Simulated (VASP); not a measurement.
# ZrVSi (P4/nmm) in VASP: notebook

The runs below take ZrVSi through relaxation of cell and atoms, with PBEsol.

Program: VASP 6.6.1. These are calculated values, not measurements. Logs are shortened: lines on timing, memory, paths and dates and some standing lists are left out, and cuts for length are marked.

## (1) The cell of the first run

It takes space group P4/nmm (No. 129, tetragonal). Conventional cell: a = 3.653 Å, b = 3.653 Å, c = 7.169 Å, α = 90.00°, β = 90.00°, γ = 90.00°. Zr (site symmetry 4mm) has 5 Si at 2.71 to 2.84 Å and 4 V at 3.15 Å and 8 Zr at 3.29 to 3.65 Å within 3.7 Å. Within 3.3 Å of V (site symmetry -4m2) lie 4 Si at 2.53 Å and 4 V at 2.58 Å and 4 Zr at 3.15 Å. Within 3.3 Å of Si (site symmetry 4mm) lie 4 V at 2.53 Å and 5 Zr at 2.71 to 2.84 Å.

## (2) Relaxation of cell and atoms, PBEsol

Input file INCAR:

```
ALGO = Fast
EDIFF = 1E-6
EDIFFG = -0.005
ENCUT = 600
GGA = PS
IBRION = 2
ISIF = 3
ISMEAR = 0
LASPH = True
LCHARG = False
LREAL = False
LWAVE = False
NELM = 60
NSW = 100
PREC = Accurate
SIGMA = 0.1
```

Input file KPOINTS:

```
k-points
0
Gamma
  10 10 6
```

Input file POSCAR:

```
ZrVSi
1.0
    3.6532382883      0.0000000000      0.0000000000
    0.0000000000      3.6532382883      0.0000000000
    0.0000000000      0.0000000000      7.1687163824
Zr V Si
2 2 2
Direct
    0.5000000000      0.0000000000      0.6416284750
    0.0000000000      0.5000000000      0.3583715250
    0.0000000000      0.0000000000      0.0000000000
    0.5000000000      0.5000000000      0.0000000000
    0.5000000000      0.0000000000      0.2447938665
    0.0000000000      0.5000000000      0.7552061335
```

Potentials or basis: VASP PAW PBE potentials, release 64 (Zr_sv, V_sv, Si).

The run is started by

```
> cat potpaw_PBE.64/Zr_sv/POTCAR potpaw_PBE.64/V_sv/POTCAR potpaw_PBE.64/Si/POTCAR > POTCAR
> mpirun -np 1 vasp_std > vasp.out
```

OUTCAR:

```text
EDIFF = 1E-6
   EDIFFG = -0.005
   ENCUT = 600
   GGA = PS
   IBRION = 2
   ISIF = 3
   ISMEAR = 0
   LASPH = True
   LREAL = False
   NELM = 60
   NSW = 100
   PREC = Accurate

 ion  position               nearest neighbor table
   1  0.500  0.000  0.642-   6 2.71   6 2.71   6 2.71   6 2.71   5 2.84   3 3.15   3 3.15   4 3.15
                             4 3.15   2 3.29   2 3.29   2 3.29   2 3.29
   2  0.000  0.500  0.358-   5 2.71   5 2.71   5 2.71   5 2.71   6 2.84   3 3.15   4 3.15   4 3.15
                             3 3.15   1 3.29   1 3.29   1 3.29   1 3.29
   3  0.000  0.000  0.000-   5 2.53   6 2.53   6 2.53   5 2.53   4 2.58   4 2.58   4 2.58   4 2.58
                             1 3.15   2 3.15   2 3.15   1 3.15
   4  0.500  0.500  0.000-   5 2.53   6 2.53   5 2.53   6 2.53   3 2.58   3 2.58   3 2.58   3 2.58
                             2 3.15   1 3.15   2 3.15   1 3.15
   5  0.500  0.000  0.245-   3 2.53   4 2.53   4 2.53   3 2.53   2 2.71   2 2.71   2 2.71   2 2.71
                             1 2.84
   6  0.000  0.500  0.755-   3 2.53   4 2.53   3 2.53   4 2.53   1 2.71   1 2.71   1 2.71   1 2.71
                             2 2.84

  LATTYP: Found a simple tetragonal cell.
 ALAT       =     3.6532382883
 C/A-ratio  =     1.9622909366

  Lattice vectors:

 A1 = (   3.6532382883,   0.0000000000,   0.0000000000)
 A2 = (   0.0000000000,   3.6532382883,   0.0000000000)
 A3 = (   0.0000000000,   0.0000000000,   7.1687163824)

Analysis of symmetry for initial positions (statically):
=====================================================================
 Subroutine PRICEL returns:
 Original cell was already a primitive cell.

 Routine SETGRP: Setting up the symmetry group for a
 simple tetragonal supercell.

 Subroutine GETGRP returns: Found 16 space group operations
 (whereof  8 operations were pure point group operations)
 out of a pool of 16 trial point group operations.

The static configuration has the point symmetry D_2d.
 The point group associated with its full space group is D_4h.

Analysis of symmetry for dynamics (positions and initial velocities):
=====================================================================
 Subroutine PRICEL returns:
 Original cell was already a primitive cell.

 Routine SETGRP: Setting up the symmetry group for a
 simple tetragonal supercell.

 Subroutine GETGRP returns: Found 16 space group operations
 (whereof  8 operations were pure point group operations)
 out of a pool of 16 trial point group operations.

The dynamic configuration has the point symmetry D_2d.
 The point group associated with its full space group is D_4h.

 Subroutine INISYM returns: Found 16 space group operations
 (whereof  8 operations are pure point group operations),
 and found     1 'primitive' translations

----------------------------------------------------------------------------------------

                                     Primitive cell

  volume of cell :      95.6748

  direct lattice vectors                    reciprocal lattice vectors
     3.653238288  0.000000000  0.000000000     0.273729749  0.000000000  0.000000000
     0.000000000  3.653238288  0.000000000     0.000000000  0.273729749  0.000000000
     0.000000000  0.000000000  7.168716382     0.000000000  0.000000000  0.139494987

  length of vectors
     3.653238288  3.653238288  7.168716382     0.273729749  0.273729749  0.139494987

  position of ions in fractional coordinates (direct lattice)
     0.500000000  0.000000000  0.641628475
     0.000000000  0.500000000  0.358371525
     0.000000000  0.000000000  0.000000000
     0.500000000  0.500000000  0.000000000
     0.500000000  0.000000000  0.244793866
     0.000000000  0.500000000  0.755206134

  ion indices of the primitive-cell ions
   primitive index   ion index
                 1           1
                 2           2
                 3           3
                 4           4
                 5           5
                 6           6

----------------------------------------------------------------------------------------

 KPOINTS: k-points

Automatic generation of k-mesh.
 Grid dimensions read from file:
 generate k-points for:   10   10    6

 Generating k-lattice:

  Cartesian coordinates                     Fractional coordinates (reciprocal lattice)
     0.027372975  0.000000000  0.000000000     0.100000000  0.000000000  0.000000000
     0.000000000  0.027372975  0.000000000     0.000000000  0.100000000  0.000000000
     0.000000000  0.000000000  0.023249165     0.000000000  0.000000000  0.166666667

  Length of vectors
     0.027372975  0.027372975  0.023249165

  Shift w.r.t. Gamma in fractional coordinates (k-lattice)
     0.000000000  0.000000000  0.000000000

 Subroutine IBZKPT returns following result:
 ===========================================

 Found     84 irreducible k-points:

 Following reciprocal coordinates:
            Coordinates               Weight
  0.000000  0.000000  0.000000      1.000000
  0.100000  0.000000  0.000000      4.000000
  0.200000  0.000000  0.000000      4.000000
  0.300000  0.000000  0.000000      4.000000
  0.400000  0.000000  0.000000      4.000000
  0.500000  0.000000  0.000000      2.000000
[... 16 lines left out ...]
  0.100000  0.000000  0.166667      8.000000
  0.200000  0.000000  0.166667      8.000000
 [... further k-points ...]
   k-points           NKPTS =     84   k-points in BZ     NKDIM =     84   number of bands    NBANDS=     34
   number of dos      NEDOS =    301   number of ions     NIONS =      6
   total plane-waves  NPLWV =  54000
   dimension x,y,z NGX =    30 NGY =   30 NGZ =   60
   dimension x,y,z NGXF=    60 NGYF=   60 NGZF=  120
   ions per type =               2   2   2
   NGX,Y,Z   is equivalent  to a cutoff of  13.65, 13.65, 13.91 a.u.
   NGXF,Y,Z  is equivalent  to a cutoff of  27.30, 27.30, 27.83 a.u.
 SYSTEM =  unknown system
   PREC   = accura    normal or accurate (medium, high low for compatibility)
   ISTART =      0    job   : 0-new  1-cont  2-samecut
   ICHARG =      2    charge: 1-file 2-atom 10-const
   ISPIN  =      1    spin polarized calculation?
   LNONCOLLINEAR =      F non collinear calculations
   LSORBIT =      F    spin-orbit coupling
   LASPH  =      T    aspherical Exc in radial PAW
   ENCUT  =  600.0 eV  44.10 Ry    6.64 a.u.   7.30  7.30 14.32*2*pi/ulx,y,z
   NELM   =     60;   NELMIN=  2; NELMDL= -5     # of ELM steps
   EDIFF  = 0.1E-05   stopping-criterion for ELM
   LREAL  =      F    real-space projection
   EDIFFG = -.5E-02   stopping-criterion for IOM
   NSW    =    100    number of steps for IOM
   IBRION =      2    ionic relax: 0-MD 1-quasi-New 2-CG
   NFREE  =      1    steps in history (QN), initial steepest desc. (CG)
   ISIF   =      3    stress and relaxation
   ISYM   =      2    0-nonsym 1-usesym 2-fastsym
   POTIM  = 0.5000    time-step for ionic-motion
   TEBEG  =    0.0;   TEEND  =   0.0 temperature during run
   PSTRESS=    0.0 pullay stress
   NELECT =      58.0000    total number of electrons
   NUPDOWN=      -1.0000    fix difference up-down
   EMIN   =  10.00;   EMAX   =-10.00  energy-range for DOS
   EFERMI =   0.00;   METHOD = LEGACY
   ISMEAR =     0;   SIGMA  =   0.10  broadening in eV -4-tet -1-fermi 0-gaus
   EFERMI_NEDOS =   21; number of points for ismear=-14 and -15
   IALGO  =     68    algorithm
   IMIX   =      4    mixing-type and parameters
     AMIX     =   0.40;   BMIX     =  1.00
     AMIX_MAG =   1.60;   BMIX_MAG =  1.00
  volume/ion in A,a.u.               =      15.95       107.61
  Fermi-wavevector in a.u.,A,eV,Ry     =   1.385538  2.618287 26.119306  1.919715
  Thomas-Fermi vector in A             =   2.509938
   LORBIT       =      0    0 simple, 1 ext, 2 COOP (PROOUT), +10 PAW based schemes
   GGA     = PS    functional components
   LHFCALC =     F    Hartree Fock is set to
   AEXX    =    0.0000 exact exchange contribution
   IVDW    =     0    specifies the selected vdW correction
   LEPSILON=     F    determine dielectric tensor
   LRPA    =     F    only Hartree local field effects (RPA)
 conjugate gradient relaxation of ions
 non-spin polarized calculation
 RMM-DIIS sequential band-by-band and
 Gauss-broadening in eV      SIGMA  =   0.10
  energy-cutoff  :      600.00
  volume of cell :       95.67
 maximum number of plane-waves:      3220
 NGX is ok and might be reduce to    30
   NGX = 15   NGY = 15   NGZ = 29

--------------------------------------- Ionic step        1  -------------------------------------------

 number of electron      58.0000008 magnetization

 Free energy of the ion-electron system (eV)
  ---------------------------------------------------
  ext. energy  EPLUGINS =         0.00000000
  ---------------------------------------------------
  free energy    TOTEN  =       -53.77665841 eV

  energy without entropy =      -53.76292455  energy(sigma->0) =      -53.76979148

------------------------ aborting loop because EDIFF is reached ----------------------------------------

  FORCE on cell =-STRESS in cart. coord.  units (eV):
  Direction    XX          YY          ZZ          XY          YZ          ZX
  --------------------------------------------------------------------------------------
  -------------------------------------------------------------------------------------
  Total       -0.0185831     -0.0185831      0.2660546      0.0000000      0.0000000     -0.0000000
  in kB       -0.3111936     -0.3111936      4.4553715      0.0000000      0.0000000     -0.0000000
  external PRESSURE =       1.2776614 kB  Pullay stress =       0.0000000 kB
[... 101 lines left out ...]
  FREE ENERGIE OF THE ION-ELECTRON SYSTEM (eV)
  ---------------------------------------------------
  free  energy   TOTEN  =       -53.7773810615 eV

  energy  without entropy=      -53.7634659405  energy(sigma->0) =      -53.77042350

[... ionic steps 4 to 14 ...]

--------------------------------------- Ionic step       15  -------------------------------------------

 number of electron      58.0000008 magnetization

------------------------ aborting loop because EDIFF is reached ----------------------------------------
[... 75 lines left out ...]
--------------------------------------- Ionic step       17  -------------------------------------------

 number of electron      58.0000008 magnetization

 Free energy of the ion-electron system (eV)
  ---------------------------------------------------
  ext. energy  EPLUGINS =         0.00000000
  ---------------------------------------------------
  free energy    TOTEN  =       -53.77760321 eV

  energy without entropy =      -53.76360695  energy(sigma->0) =      -53.77060508

 E-fermi :   9.7539     XC(G=0): -12.0180

 val. band max:        9.7432228151   @ k =   0.3000   0.3000   0.5000
 cond. band min:       9.7605283278   @ k =   0.5000   0.1000   0.3333
 fundamental gap:      0.0173055128
 Fermi energy:         9.7539405191

 k-point     1 :       0.0000    0.0000    0.0000
  band No.  band energies     occupation
      1     -53.9382      2.00000
      2     -53.7562      2.00000
      3     -38.4093      2.00000
      4     -38.3362      2.00000
      5     -28.0934      2.00000
      6     -28.0934      2.00000
[... 877 lines left out ...]
     33      11.4348      0.00000
     34      11.5882      0.00000

 [... further k-points ...]

------------------------ aborting loop because EDIFF is reached ----------------------------------------

  FORCE on cell =-STRESS in cart. coord.  units (eV):
  Direction    XX          YY          ZZ          XY          YZ          ZX
  --------------------------------------------------------------------------------------
  -------------------------------------------------------------------------------------
  Total       -0.0160598     -0.0160598      0.0035995      0.0000000      0.0000000      0.0000000
  in kB       -0.2688801     -0.2688801      0.0602643      0.0000000      0.0000000      0.0000000
  external PRESSURE =      -0.1591653 kB  Pullay stress =       0.0000000 kB
[... 21 lines left out ...]
  FREE ENERGIE OF THE ION-ELECTRON SYSTEM (eV)
  ---------------------------------------------------
  free  energy   TOTEN  =       -53.7776032074 eV

  energy  without entropy=      -53.7636069477  energy(sigma->0) =      -53.77060508

 reached required accuracy - stopping structural energy minimisation
```

It took 19 min on 1 thread of AMD EPYC 9R45 (Zen 5), shared host; peak memory 0.43 GiB.

Results:

```yaml
Free_energy: -53.7776 eV
Relaxed_volume: 15.95 Å³/atom
Relaxed_cell: a = 3.651 Å, b = 3.651 Å, c = 7.179 Å, α = 90.00°, β = 90.00°, γ = 90.00°
Space_group_after_relaxing_to_0.1_Å: P4/nmm (No. 129)
Energy_gained_by_relaxing: 0.2 meV/atom
Ionic_steps: 17
Pressure_after_relaxing: 0.0 GPa
Largest_force_after_relaxing: 0.003 eV/Å
Band_gap_on_the_k_mesh: zero (bands 29 and 30 overlap by 1.24 eV)
```

Forces on the atoms (eV/Å):
```
Zr   0.000  0.000 -0.003
Zr   0.000  0.000  0.003
V    0.000  0.000  0.000
V    0.000  0.000  0.000
Si   0.000  0.000  0.003
Si   0.000  0.000 -0.003
```

Step by step:
```tsv
step	energy change (eV)	largest force (eV/Å)	pressure (GPa)	volume (Å³)
1	0.0000	0.0742	0.13	95.67
2	-0.0007	0.0294	-0.26	95.85
3	-0.0007	0.0291	-0.26	95.84
4	-0.0009	0.0109	0.17	95.58
5	-0.0009	0.0081	0.02	95.68
6	-0.0009	0.0098	0.04	95.69
7	-0.0009	0.0189	-0.11	95.77
8	-0.0009	0.0110	-0.03	95.70
9	-0.0009	0.0103	-0.04	95.69
10	-0.0009	0.0050	0.03	95.67
11	-0.0009	0.0055	0.01	95.68
12	-0.0009	0.0063	0.00	95.68
13	-0.0009	0.0072	0.02	95.68
14	-0.0009	0.0067	0.00	95.68
15	-0.0009	0.0063	0.03	95.68
16	-0.0009	0.0028	-0.05	95.71
17	-0.0009	0.0031	-0.02	95.70
```

Final structure:
```xyz
6
Lattice="3.6509 0.0000 0.0000 0.0000 3.6509 0.0000 0.0000 0.0000 7.1795" Properties=species:S:1:pos:R:3 pbc="T T T"
Zr    1.8255    0.0000    4.6018
Zr    0.0000    1.8255    2.5777
V     0.0000    0.0000    0.0000
V     1.8255    1.8255    0.0000
Si    1.8255    0.0000    1.7625
Si    0.0000    1.8255    5.4169
```

Levels at points of the mesh, in eV from the Fermi level:
| k point | band 27 | band 28 | band 29 | band 30 | band 31 | band 32 |
| --- | --- | --- | --- | --- | --- | --- |
| (0.00, 0.00, 0.00) | -0.08 | 0.01 | 0.01 | 1.15 | 1.15 | 1.59 |
| (0.50, 0.00, 0.00) | -0.68 | -0.68 | -0.11 | -0.11 | 0.80 | 0.80 |
| (0.50, 0.50, 0.00) | -0.79 | -0.79 | -0.57 | -0.57 | 1.16 | 1.16 |
| (0.00, 0.00, 0.50) | -0.95 | -0.29 | -0.29 | 1.48 | 1.64 | 1.64 |
| (0.50, 0.00, 0.50) | -0.17 | -0.17 | 0.15 | 0.15 | 0.44 | 0.44 |
| (0.50, 0.50, 0.50) | -0.97 | -0.97 | -0.62 | -0.62 | 1.21 | 1.21 |

Caveat: the PAW data sets were made with another functional, which shifts forces and pressure a little.

## (3) Relaxation of cell and atoms, PBEsol, target pressure 2 GPa, at which the enthalpy is minimised

This run uses another cell than the first one, of 15.63 Å³/atom.

Input file INCAR:

```
SYSTEM = ZrVSi
ALGO = Fast
EDIFF = 1E-6
EDIFFG = -0.008
ENCUT = 600
GGA = PS
IBRION = 2
ISIF = 3
ISMEAR = 0
LASPH = .True.
LCHARG = .False.
LREAL = .False.
LWAVE = .False.
NELM = 80
NSW = 70
PREC = Accurate
PSTRESS = 20.0
SIGMA = 0.1
```

Input file KPOINTS:

```
k-points
0
Gamma
  10 10 6
  0 0 0
```

Input file POSCAR:

```
ZrVSi
1.0
    3.6257373813      0.0000000000      0.0000000000
    0.0000000000      3.6257373813      0.0000000000
    0.0000000000      0.0000000000      7.1316777989
Zr V Si
2 2 2
Direct
    0.5000000000      0.0000000000      0.6409296507
    0.0000000000      0.5000000000      0.3590703493
    0.0000000000      0.0000000000      0.0000000000
    0.5000000000      0.5000000000      0.0000000000
    0.5000000000      0.0000000000      0.2455168866
    0.0000000000      0.5000000000      0.7544831134
```

Potentials or basis: VASP PAW PBE potentials, release 64 (Zr_sv, V_sv, Si).

The run is started by

```
> cat potpaw_PBE.64/Zr_sv/POTCAR potpaw_PBE.64/V_sv/POTCAR potpaw_PBE.64/Si/POTCAR > POTCAR
> mpirun -np 1 vasp_std > vasp.out
```

It took 16 min on 1 thread of Intel Xeon 6975P-C (Granite Rapids), shared host; peak memory 0.45 GiB.

Results (log left out):

```yaml
Free_energy: -53.7697 eV
Relaxed_volume: 15.76 Å³/atom
Relaxed_cell: a = 3.636 Å, b = 3.636 Å, c = 7.153 Å, α = 90.00°, β = 90.00°, γ = 90.00°
Space_group_after_relaxing_to_0.1_Å: P4/nmm (No. 129)
Energy_change_on_relaxing_the_run_minimises_the_enthalpy: -2.4 meV/atom
Ionic_steps: 6
Pressure_after_relaxing: 2.0 GPa
Band_gap_on_the_k_mesh: zero (bands 29 and 30 overlap by 1.25 eV)
```

Forces in eV/Å, atoms in the order of the input:
```
Zr   0.000  0.000  0.003
Zr   0.000  0.000 -0.003
V    0.000  0.000  0.000
V    0.000  0.000  0.000
Si   0.000  0.000  0.001
Si   0.000  0.000 -0.001
```

Step by step:
```
step  energy change (eV)  largest force (eV/Å)  pressure (GPa)  volume (Å³)
   1              0.0000                0.0587            3.59        93.75
   2             -0.0208                0.0428           -0.37        95.87
   3             -0.0145                0.0176            1.98        94.58
   4             -0.0143                0.0186            2.01        94.57
   5             -0.0142                0.0093            1.99        94.56
   6             -0.0141                0.0026            2.00        94.55
```

Final structure:
```
CELL_PARAMETERS angstrom
3.63564 0.00000 0.00000
0.00000 3.63564 0.00000
0.00000 0.00000 7.15317
ATOMIC_POSITIONS crystal
Zr 0.50000 0.00000 0.64070
Zr 0.00000 0.50000 0.35930
V 0.00000 0.00000 0.00000
V 0.50000 0.50000 0.00000
Si 0.50000 0.00000 0.24587
Si 0.00000 0.50000 0.75413
```

Levels at points of the mesh, in eV from the Fermi level:
```
           k point  band 25  band 26  band 27  band 28  band 29  band 30  band 31  band 32  band 33  band 34
(0.00, 0.00, 0.00)    -1.71    -0.92    -0.09     0.03     0.03     1.17     1.17     1.60     1.64     2.37
(0.50, 0.00, 0.00)    -1.29    -1.29    -0.69    -0.69    -0.11    -0.11     0.80     0.80     1.18     1.18
(0.50, 0.50, 0.00)    -0.96    -0.96    -0.78    -0.78    -0.57    -0.57     1.18     1.18     2.05     2.05
(0.00, 0.00, 0.50)    -1.23    -1.06    -0.98    -0.28    -0.28     1.50     1.67     1.67     1.67     1.67
(0.50, 0.00, 0.50)    -1.29    -1.29    -0.17    -0.17     0.15     0.15     0.45     0.45     1.19     1.19
(0.50, 0.50, 0.50)    -1.38    -1.38    -0.98    -0.98    -0.62    -0.62     1.23     1.23     2.04     2.04
```

Caveat: the cell is relaxed towards a set pressure, so the run minimises the enthalpy, not the energy; the PAW data sets were made with another functional, which shifts forces and pressure a little. Zero-point motion and thermal expansion aren't in these numbers.
